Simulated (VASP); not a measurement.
# GaP: convergence, energy along a vibration (SMASS = -2)

GaP, F-43m (no. 216), atoms displaced along the mode, 2 atoms in the cell. PBE, energy along a line of displacements; PAW potentials Ga_d, P (PBE set). VASP 6.6.1.

Wanted: harmonic frequency within 1 %.

Space group without the displacement: F-43m (no. 216); Mode: optical mode at Gamma along [111].

POSCAR of the starting run:
```
GaP
1.0
    0.0000000000      2.7252500000      2.7252500000
    2.7252500000      0.0000000000      2.7252500000
    2.7252500000      2.7252500000      0.0000000000
Ga P
1 1
Direct
   -0.0026065825     -0.0026065825     -0.0026065825
    0.2558675064      0.2558675064      0.2558675064

    0.0035517944   0.0035517944   0.0035517944
   -0.0079952110  -0.0079952110  -0.0079952110
```

The series start from k mesh: 5 × 5 × 5; Cutoff (eV): 380; Step along the mode (Å): 0.02; Precision and projection: Accurate, reciprocal space. Each series keeps the choices made before it, and each single choice may use up half of a tolerance.

## k mesh

| k mesh | Harmonic frequency (THz) | Time (s) |
|---|---|---|
| 2 × 2 × 2 | 11.12 | 24 |
| 3 × 3 × 3 | 10.86 | 29 |
| 4 × 4 × 4 | 10.76 | 52 |
| 5 × 5 × 5 | 10.71 | 84 |
| 6 × 6 × 6 | 10.7 | 126 |
| 8 × 8 × 8 (reference) | 10.69 | 253 |

Chosen: 5 × 5 × 5, the loosest value from which every tighter one stays within half of the tolerance.

## Cutoff (eV)

| Cutoff (eV) | Harmonic frequency (THz) | Time (s) |
|---|---|---|
| 200 | 10.6 | 29 |
| 250 | 10.7 | 35 |
| 290 | 10.71 | 38 |
| 330 | 10.71 | 39 |
| 380 | 10.71 | 84 |
| 430 (reference) | 10.72 | 76 |

Chosen: 250.

## Precision and projection

| Precision and projection | Harmonic frequency (THz) | Time (s) |
|---|---|---|
| Accurate, reciprocal space | 10.68 | 37 |
| Normal, reciprocal space | 10.68 | 22 |
| Normal, Auto | 10.66 | 27 |

Chosen: Normal, reciprocal space, the fastest of those that stay within half of the tolerance.

Also changed on the way: Step along the mode (Å): 0.08.

## All choices together

| Input | Harmonic frequency (THz) | Time (s) |
|---|---|---|
| defaults on a coarse mesh (naive) | 10.61 | 3.3 |
| chosen settings | 10.68 | 22 |
| reference settings throughout | 10.69 | 252 |

The tolerance is met.

## The input

INCAR:
```
SYSTEM = GaP
GGA      = PE             ! functional
PREC     = Normal         ! precision mode
ENCUT    = 250            ! plane-wave cutoff, eV
EDIFF    = 1E-7           ! SCF threshold, eV
ALGO     = Normal         ! electronic algorithm
LREAL    = .FALSE.        ! projectors in reciprocal space
LASPH    = .TRUE.         ! aspherical terms in the spheres
ISMEAR   = 0              ! smearing method
SIGMA    = 0.03           ! smearing width, eV
ISYM     = 0            
LWAVE    = .FALSE.        ! write WAVECAR
LCHARG   = .FALSE.        ! write CHGCAR
IBRION   = 0              ! ionic algorithm
SMASS    = -2           
POTIM    = 1              ! step
NSW      = 9              ! ionic steps
NELMIN   = 4            
IWAVPR   = 11           
KPAR     = 2             
```

KPOINTS:
```
Automatic mesh
0
Gamma
  5 5 5
  0 0 0
```

POSCAR:
```
GaP
1.0
    0.0000000000      2.7252500000      2.7252500000
    2.7252500000      0.0000000000      2.7252500000
    2.7252500000      2.7252500000      0.0000000000
Ga P
1 1
Direct
   -0.0104263298     -0.0104263298     -0.0104263298
    0.2734700258      0.2734700258      0.2734700258

    0.0142071776   0.0142071776   0.0142071776
   -0.0319808439  -0.0319808439  -0.0319808439
```

Commands:
```
cat potpaw_PBE.64/Ga_d/POTCAR potpaw_PBE.64/P/POTCAR > POTCAR
mpirun -np 2 vasp_std > vasp.out
```

The naive input happens to agree within the tolerance here, in 3.3 s.

The chosen input took VASP 6.6.1 22 s on 2 cores (Intel Xeon Platinum 8259CL @ 2.50GHz (Skylake/Cascade Lake)), a shared host.

## An input that fails: SMASS left out, so the atoms move under their forces

It runs to its end, but against the unchanged starting input it is off by 4.5 % in the harmonic frequency.

Changes against the starting input:
```
- SMASS = -2
```
